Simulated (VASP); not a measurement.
# The defect Ni_Mg in MgH2 (P4_2/mnm)

How easily does the defect Ni_Mg form in MgH2 (P4_2/mnm)? The host is relaxed first, then a supercell is run with and without the defect. The start is a computed cell from the Materials Project.

Calculated with VASP 6.6.1; PBEsol; plane waves and PAW (Mg, H), in the first sound run; inputs show where later runs differ.

## (1) The host crystal

Symmetry: P4_2/mnm, No. 136, tetragonal system. The conventional cell has a = 4.477 Å, b = 4.477 Å, c = 2.993 Å, α = 90.00°, β = 90.00°, γ = 90.00°. Mg has 6 H at 1.93 to 1.94 Å nearest. Nearest to H lie 3 Mg at 1.93 to 1.94 Å. Farther neighbours are not listed.

As a file:

```xyz
6
Lattice="4.4767 0.0000 0.0000 0.0000 4.4767 0.0000 0.0000 0.0000 2.9925" Properties=species:S:1:pos:R:3 pbc="T T T"
Mg    2.2383    2.2383    1.4963
Mg    0.0000    0.0000    0.0000
H     3.1139    3.1139    0.0000
H     3.6012    0.8755    1.4963
H     1.3628    1.3628    0.0000
H     0.8755    3.6012    1.4963
```

## (2) Relaxing the host crystal

The later steps need the crystal at this functional's own lattice; a raised cutoff keeps the stress reliable while the cell changes.

Input file INCAR:

```
SYSTEM = MgH2
PREC = Accurate
ENCUT = 350
EDIFF = 1E-06
NELM = 120
ISMEAR = 0
SIGMA = 0.05
LREAL = .FALSE.
ALGO = Normal
GGA = PS
NBANDS = 10
LORBIT = 11
LWAVE = .FALSE.
LCHARG = .FALSE.
IBRION = 2
NSW = 40
ISIF = 3
EDIFFG = -0.02
POTIM = 0.4
```

Input file POSCAR:

```
MgH2
1.0
    4.4766940000      0.0000000000      0.0000000000
    0.0000000000      4.4766940000      0.0000000000
    0.0000000000      0.0000000000      2.9925370000
Mg H
2 4
Direct
    0.5000000000      0.5000000000      0.5000000000
    0.0000000000      0.0000000000      0.0000000000
    0.6955720000      0.6955720000      0.0000000000
    0.8044280000      0.1955720000      0.5000000000
    0.3044280000      0.3044280000      0.0000000000
    0.1955720000      0.8044280000      0.5000000000
```

Input file KPOINTS:

```
Automatic mesh
0
Gamma
3 3 5
0 0 0
```

The projector-augmented-wave data sets are Mg and H (PBE family, release 64).

The run is started by

```
export OMP_NUM_THREADS=5
mpirun -np 1 vasp_std
```

Output:

```text
[banner, memory and clock lines left out]
running    1 mpi-ranks, on    1 nodes
 distrk:  each k-point on    1 cores,    1 groups
 distr:  one band on    1 cores,    1 groups
 Offloading initialized ...    1 GPUs detected
 POSCAR found type information on POSCAR MgH
 POSCAR found :  2 types and       6 ions
|                                                                             |
|               ----> ADVICE to this user running VASP <----                  |
|                                                                             |
|     You enforced a specific xc type in the INCAR file but a different       |
|     [... a line on the potential file left out ...]
|     I HOPE YOU KNOW WHAT YOU ARE DOING!                                     |
|                                                                             |

 LDA part: xc-table for (Slater+PW92), standard interpolation
 POSCAR, INCAR and KPOINTS ok, starting setup
 FFT: planning ... GRIDC
 FFT: planning ... GRID_SOFT
 FFT: planning ... GRID
 WAVECAR not read
 entering main loop
       N       E                     dE             d eps       ncg     rms          rms(c)
DAV:   1    -0.412953600795E+01   -0.41295E+01   -0.25020E+03   180   0.441E+02
DAV:   2    -0.182621108942E+02   -0.14133E+02   -0.13755E+02   246   0.681E+01
DAV:   3    -0.188406302905E+02   -0.57852E+00   -0.57754E+00   234   0.146E+01
DAV:   4    -0.188433176334E+02   -0.26873E-02   -0.26867E-02   220   0.102E+00
DAV:   5    -0.188433346872E+02   -0.17054E-04   -0.17054E-04   224   0.832E-02    0.608E+00
DAV:   6    -0.180043900572E+02    0.83894E+00   -0.57781E-01   194   0.375E+00    0.315E+00
DAV:   7    -0.177040003341E+02    0.30039E+00   -0.78152E-01   196   0.466E+00    0.471E-01
DAV:   8    -0.177087550163E+02   -0.47547E-02   -0.15018E-02   194   0.790E-01    0.919E-02
DAV:   9    -0.177085489107E+02    0.20611E-03   -0.56555E-04   218   0.135E-01    0.174E-02
DAV:  10    -0.177085597062E+02   -0.10796E-04   -0.27158E-05   192   0.357E-02    0.121E-02
DAV:  11    -0.177085576665E+02    0.20397E-05   -0.80508E-06   190   0.126E-02    0.212E-03
DAV:  12    -0.177085575414E+02    0.12510E-06   -0.25857E-07   100   0.322E-03
   1 F= -.17708558E+02 E0= -.17708558E+02  d E =-.177086E+02
 curvature:   0.00 expect dE= 0.000E+00 dE for cont linesearch  0.000E+00
 trial: gam= 0.00000 g(F)=  0.133E-05 g(S)=  0.990E-03 ort = 0.000E+00 (trialstep = 0.100E+01)
 search vector abs. value=  0.992E-03
 bond charge predicted
       N       E                     dE             d eps       ncg     rms          rms(c)
DAV:   1    -0.177093928667E+02   -0.83520E-03   -0.17651E-03   198   0.292E-01    0.247E-02
DAV:   2    -0.177093849895E+02    0.78772E-05   -0.18020E-05   196   0.272E-02    0.144E-02
DAV:   3    -0.177093813919E+02    0.35976E-05   -0.10537E-05   204   0.152E-02    0.197E-03
DAV:   4    -0.177093813021E+02    0.89760E-07   -0.25637E-07   102   0.336E-03
   2 F= -.17709381E+02 E0= -.17709381E+02  d E =-.823761E-03
 trial-energy change:   -0.000824  1 .order   -0.000821   -0.000992   -0.000650
 step:   2.9044(harm=  2.9044)  dis= 0.00023  next Energy=   -17.709998 (dE=-0.144E-02)
 bond charge predicted
       N       E                     dE             d eps       ncg     rms          rms(c)
DAV:   1    -0.177100434239E+02   -0.66203E-03   -0.64412E-03   198   0.559E-01    0.470E-02
DAV:   2    -0.177100138965E+02    0.29527E-04   -0.65443E-05   196   0.519E-02    0.274E-02
DAV:   3    -0.177099993649E+02    0.14532E-04   -0.37952E-05   208   0.290E-02    0.374E-03
DAV:   4    -0.177099991011E+02    0.26375E-06   -0.92853E-07   128   0.637E-03
   3 F= -.17709999E+02 E0= -.17709999E+02  d E =-.144156E-02
 curvature:  -1.45 expect dE=-0.137E-03 dE for cont linesearch -0.116E-06
 trial: gam= 0.10440 g(F)=  0.635E-07 g(S)=  0.946E-04 ort =-0.891E-05 (trialstep = 0.138E+01)
 search vector abs. value=  0.104E-03
 reached required accuracy - stopping structural energy minimisation
```

It took 14 s on 1 × NVIDIA H100 80GB HBM3, 81559 MiB with 1 MPI rank of AMD EPYC 7R13 (Zen 3), card shared with another run, shared host; peak memory 1.6 GiB.

Lines that name or quote the potential files are left out of all logs, and their timing lines are given in words.

Parts of OUTCAR (step 2):

```text
ion  position               nearest neighbor table
   1  0.500  0.500  0.500-   4 1.93   6 1.93   5 1.94   3 1.94   3 1.94   5 1.94   2 3.50   2 3.50
                             2 3.50   2 3.50   2 3.50   2 3.50   2 3.50   2 3.50
   2  0.000  0.000  0.000-   3 1.93   5 1.93   4 1.94   6 1.94   4 1.94   6 1.94   1 3.50   1 3.50
                             1 3.50   1 3.50   1 3.50   1 3.50   1 3.50   1 3.50
   3  0.696  0.696  0.000-   2 1.93   1 1.94   1 1.94
   4  0.804  0.196  0.500-   1 1.93   2 1.94   2 1.94
   5  0.304  0.304  0.000-   2 1.93   1 1.94   1 1.94
   6  0.196  0.804  0.500-   1 1.93   2 1.94   2 1.94

  LATTYP: Found a simple tetragonal cell.
 ALAT       =     4.4766940000
 C/A-ratio  =     0.6684703042

 Subroutine GETGRP returns: Found 16 space group operations
 (whereof  8 operations were pure point group operations)

The static configuration has the point symmetry D_2h.
 The point group associated with its full space group is D_4h.

 Found      9 irreducible k-points:

   k-points           NKPTS =      9   k-points in BZ     NKDIM =      9   number of bands    NBANDS=     10

   dimension x,y,z NGX =    28 NGY =   28 NGZ =   18
   dimension x,y,z NGXF=    56 NGYF=   56 NGZF=   36

   ENCUT  =  350.0 eV  25.72 Ry    5.07 a.u.   6.83  6.83  4.56*2*pi/ulx,y,z

   NELECT =       8.0000    total number of electrons

 k-points in reciprocal lattice and weights: Automatic mesh
   0.00000000  0.00000000  0.00000000       0.022
   0.33333333  0.00000000  0.00000000       0.089
   0.33333333  0.33333333  0.00000000       0.089
   0.00000000  0.00000000  0.20000000       0.044
   0.33333333  0.00000000  0.20000000       0.178
   0.33333333  0.33333333  0.20000000       0.178
   0.00000000  0.00000000  0.40000000       0.044
   0.33333333  0.00000000  0.40000000       0.178
   0.33333333  0.33333333  0.40000000       0.178

 average (electrostatic) potential at core
       1 -39.4819       2 -39.4819       3 -33.7377       4 -33.7377       5 -33.7377
       6 -33.7377

 E-fermi :  -0.2205

 k-point     1 :       0.0000    0.0000    0.0000
  band No.  band energies     occupation
      1      -7.1354      2.00000
      2      -1.9276      2.00000
      3      -1.9276      2.00000
      4      -0.8479      2.00000
      5       3.9964      0.00000
      6       4.6240      0.00000
      7       8.7553      0.00000
      8       8.7553      0.00000
      9      10.4852      0.00000
    ...

 k-point     2 :       0.3333    0.0000    0.0000
  band No.  band energies     occupation
      1      -6.3783      2.00000
      2      -4.2401      2.00000
      3      -1.4337      2.00000
      4      -0.5001      2.00000
      5       4.2010      0.00000
      6       5.9086      0.00000
      7       7.0246      0.00000
      8      10.2631      0.00000
      9      11.5188      0.00000
    ...

 k-point     3 :       0.3333    0.3333    0.0000
  band No.  band energies     occupation
      1      -5.6533      2.00000
      2      -3.9576      2.00000
      3      -3.0589      2.00000
      4      -1.6613      2.00000
      5       6.1989      0.00000
      6       7.4568      0.00000
      7       8.0975      0.00000
      8      10.4696      0.00000
      9      11.5932      0.00000
    ...

  Total       -0.0213673     -0.0213673      0.1174244     -0.0000000      0.0000000      0.0000000
  in kB       -0.5777333     -0.5777333      3.1749478     -0.0000000      0.0000000      0.0000000
  external PRESSURE =       0.6731604 kB  Pullay stress =       0.0000000 kB

  energy-cutoff  :      350.00
  volume of cell :       59.26
      direct lattice vectors                 reciprocal lattice vectors
     4.454405035  0.000000000  0.000000000     0.224496873  0.000000000 -0.000000000
    -0.000000000  4.454405035  0.000000000     0.000000000  0.224496873  0.000000000
     0.000000000  0.000000000  2.986433781     0.000000000 -0.000000000  0.334847538

 POSITION                                       TOTAL-FORCE (eV/Angst)
 -----------------------------------------------------------------------------------
      2.22720      2.22720      1.49322        -0.000000      0.000000      0.000000
      0.00000      0.00000      0.00000         0.000000      0.000000      0.000000
      3.09859      3.09859      0.00000         0.000454      0.000454      0.000000
      3.58302      0.87139      1.49322        -0.000454      0.000454      0.000000
      1.35581      1.35581      0.00000        -0.000454     -0.000454      0.000000
      0.87139      3.58302      1.49322         0.000454     -0.000454      0.000000
 -----------------------------------------------------------------------------------
    total drift:                                0.000000     -0.000000      0.000000

  FREE ENERGIE OF THE ION-ELECTRON SYSTEM (eV)
  ---------------------------------------------------
  free  energy   TOTEN  =       -17.7099991011 eV

  energy  without entropy=      -17.7099991011  energy(sigma->0) =      -17.70999910

 reached required accuracy - stopping structural energy minimisation

 total charge
# of ion       s       p       d       tot
------------------------------------------
    1        0.156   0.159   0.042   0.356
    2        0.156   0.159   0.042   0.356
    3        0.566   0.002   0.000   0.568
    4        0.566   0.002   0.000   0.568
    5        0.566   0.002   0.000   0.568
    6        0.566   0.002   0.000   0.568
--------------------------------------------------
tot          2.575   0.326   0.084   2.985

[... 3 further parts left out ...]
```

CONTCAR:

```
MgH2
    1.000000000000000
     4.4544050347613524    0.0000000000000000    0.0000000000000000
    -0.0000000000000000    4.4544050347613524    0.0000000000000000
     0.0000000000000000    0.0000000000000000    2.9864337806813435
  Mg              H
     2     4
Direct
     0.5000000000000000    0.5000000000000000    0.5000000000000000
     0.0000000000000000    0.0000000000000000    0.0000000000000000
     0.6956240546617591    0.6956240546617591    0.0000000000000000
     0.8043759453382409    0.1956240546617592    0.5000000000000000
     0.3043759453382407    0.3043759453382407    0.0000000000000000
     0.1956240546617592    0.8043759453382409    0.5000000000000000
```

The gap is read on the k-mesh alone, so it is an upper bound where the band edges lie off the mesh. The PAW data sets were made with PBE, which is usual practice but a small mismatch for other functionals. The run keeps the 16 symmetry operations of its start, so it cannot find a distortion of lower symmetry.

Relaxation path:

| step | energy less that of the first step (eV) | largest force (eV/Å) | pressure (GPa) | volume (Å³) |
| --- | --- | --- | --- | --- |
| 1 | 0.0000 | 0.0029 | -0.57 | 59.97 |
| 2 | -0.0008 | 0.0022 | -0.36 | 59.73 |
| 3 | -0.0014 | 0.0006 | 0.07 | 59.26 |

| conventional cell, symmetrised | before | after | change |
| --- | --- | --- | --- |
| a (Å) | 4.477 | 4.454 | -0.5 % |
| b (Å) | 4.477 | 4.454 | -0.5 % |
| c (Å) | 2.993 | 2.986 | -0.2 % |
| volume (Å³/atom) | 10.00 | 9.88 | -1.2 % |

The relaxed structure:

```
Mg H
1.0
     4.45441    0.00000    0.00000
     0.00000    4.45441    0.00000
     0.00000    0.00000    2.98643
Mg H
2 4
Direct
  0.50000 0.50000 0.50000
  0.00000 0.00000 0.00000
  0.69562 0.69562 0.00000
  0.80438 0.19562 0.50000
  0.30438 0.30438 0.00000
  0.19562 0.80438 0.50000
```

A gap read on the k-mesh alone can miss the band edges.

This step gave:

```
electronic cycles                               : 20
electrons                                       : 8
free energy (TOTEN)                             : -17.71 eV
Fermi energy                                    : -0.2205 eV
labelled metallic, from the levels on this mesh : no
gap on the k-mesh                               : 4.009 eV
least direct gap on the k-mesh                  : 4.701 eV
```

The run ended after 3 ionic steps, 0.001 eV below its first step, once forces and stress met EDIFFG = -0.02.

(Part 1 of 11 ends here.)

[Lines on the potential files, build, host, timing and source positions are cut from VASP's logs without a mark.]

[Logs are printed without paths, hosts, clocks, repeated set-up lines and the standing remarks that a program may print on its own settings, such as how far it seeks lower states.]

[Hosts, paths, dates, database ids (printed as entryN), source tags and the programs' standing remarks are cut or masked in the printed files.]

[In band tables of VASP the shares of atoms and orbitals are scaled to a sum of 1 inside the atoms' spheres.]

[Runs that stopped without an error message from VASP are left out.]
